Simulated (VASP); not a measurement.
Set up this calculation in VASP 6.6.1, as the native input.

```yaml
Task: band structure
Functional: BEEF-vdW
Potentials_or_basis: VASP PAW PBE potentials, release 64 (V_sv, H)
Cutoff: 520 eV
k_mesh: 12 × 12 × 12
Occupations: gaussian, width 0.05 eV
Spin: collinear spin, zero start
Starting_moments: "[0.0, 0.0] μB"
Fixed_moment: 3 μB
Further_INCAR_settings: ALGO = Fast; EDIFF = 1e-06
```

Crystal: VH.

```
V H
1.0
     0.04117    1.93006    1.90905
     1.97800   -0.01828    1.96850
     1.99038    2.00189   -0.03066
V H
1 1
Direct
  0.00000 0.00000 0.00000
  0.50000 0.50000 0.50000
```

The cell comes from a database or a generator and needn't be the stable form of this composition.

The cell isn't the ideal one: cell strained at random at fixed volume.

The input as run:

POSCAR

```
VH
1.0
    0.0411660000      1.9300640000      1.9090520000
    1.9780020000     -0.0182820000      1.9685000000
    1.9903770000      2.0018880000     -0.0306580000
V H
1 1
Direct
    0.0000000000      0.0000000000      0.0000000000
    0.5000000000      0.5000000000      0.5000000000
```

INCAR.step1

```
SYSTEM = VH
  PREC = Accurate
  ENCUT = 520
  EDIFF = 1E-6
  ISMEAR = 0
  SIGMA = 0.05
  LREAL = .False.
  LASPH = .True.
  NELM = 100
  ALGO = Fast
  ISIF = 2
  LWAVE = .False.
  LCHARG = .True.
  ISPIN = 2
  MAGMOM = 0 0
  LORBIT = 11
  NUPDOWN = 3
  LMAXMIX = 4
  GGA = BF
  LUSE_VDW = .True.
  ZAB_VDW = -1.8867
```

KPOINTS.step1

```
regular mesh
0
Gamma
  12 12 12
  0 0 0
```

INCAR.step2

```
SYSTEM = VH
  PREC = Accurate
  ENCUT = 520
  EDIFF = 1E-6
  ISMEAR = 0
  SIGMA = 0.05
  LREAL = .False.
  LASPH = .True.
  NELM = 100
  ALGO = Fast
  ISIF = 2
  LWAVE = .False.
  LCHARG = .False.
  ISPIN = 2
  MAGMOM = 0 0
  LORBIT = 11
  NUPDOWN = 3
  LMAXMIX = 4
  GGA = BF
  LUSE_VDW = .True.
  ZAB_VDW = -1.8867
  ICHARG = 11
```

KPOINTS.step2

```
path XGY,LGZ,NGM,RG
20
line-mode
reciprocal
 0.0000000000 -0.5000000000  0.0000000000  X
 0.0000000000  0.0000000000  0.0000000000  G

 0.0000000000  0.0000000000  0.0000000000  G
 0.0000000000  0.0000000000 -0.5000000000  Y

 0.0000000000 -0.5000000000 -0.5000000000  L
 0.0000000000  0.0000000000  0.0000000000  G

 0.0000000000  0.0000000000  0.0000000000  G
 0.5000000000  0.5000000000  0.5000000000  Z

 0.5000000000  0.0000000000  0.5000000000  N
 0.0000000000  0.0000000000  0.0000000000  G

 0.0000000000  0.0000000000  0.0000000000  G
 0.5000000000  0.5000000000  0.0000000000  M

 0.5000000000  0.0000000000  0.0000000000  R
 0.0000000000  0.0000000000  0.0000000000  G
```

Potentials or basis: VASP PAW PBE potentials, release 64 (V_sv, H).

The run is started by

```sh
$ cat potpaw_PBE.64/V_sv/POTCAR potpaw_PBE.64/H/POTCAR > POTCAR
$ cp INCAR.step1 INCAR
$ cp KPOINTS.step1 KPOINTS
$ mpirun -np 1 vasp_std > vasp.out
$ cp INCAR.step2 INCAR
$ cp KPOINTS.step2 KPOINTS
$ mpirun -np 1 vasp_std > vasp.out
```

It gave:

| Quantity | Value |
| --- | --- |
| Net moment | 3.00 μB per cell |

Caveat: the log is that of the step along the path at fixed density, whose energy, stress, charges and moments have no meaning; the moment is held away from its start; the total moment is fixed, so each spin has its own Fermi level.

It took 3.1 min on 1 thread of Intel(R) Xeon(R) 6975P-C (Granite Rapids), with other jobs on the host, peak memory 0.46 GiB.
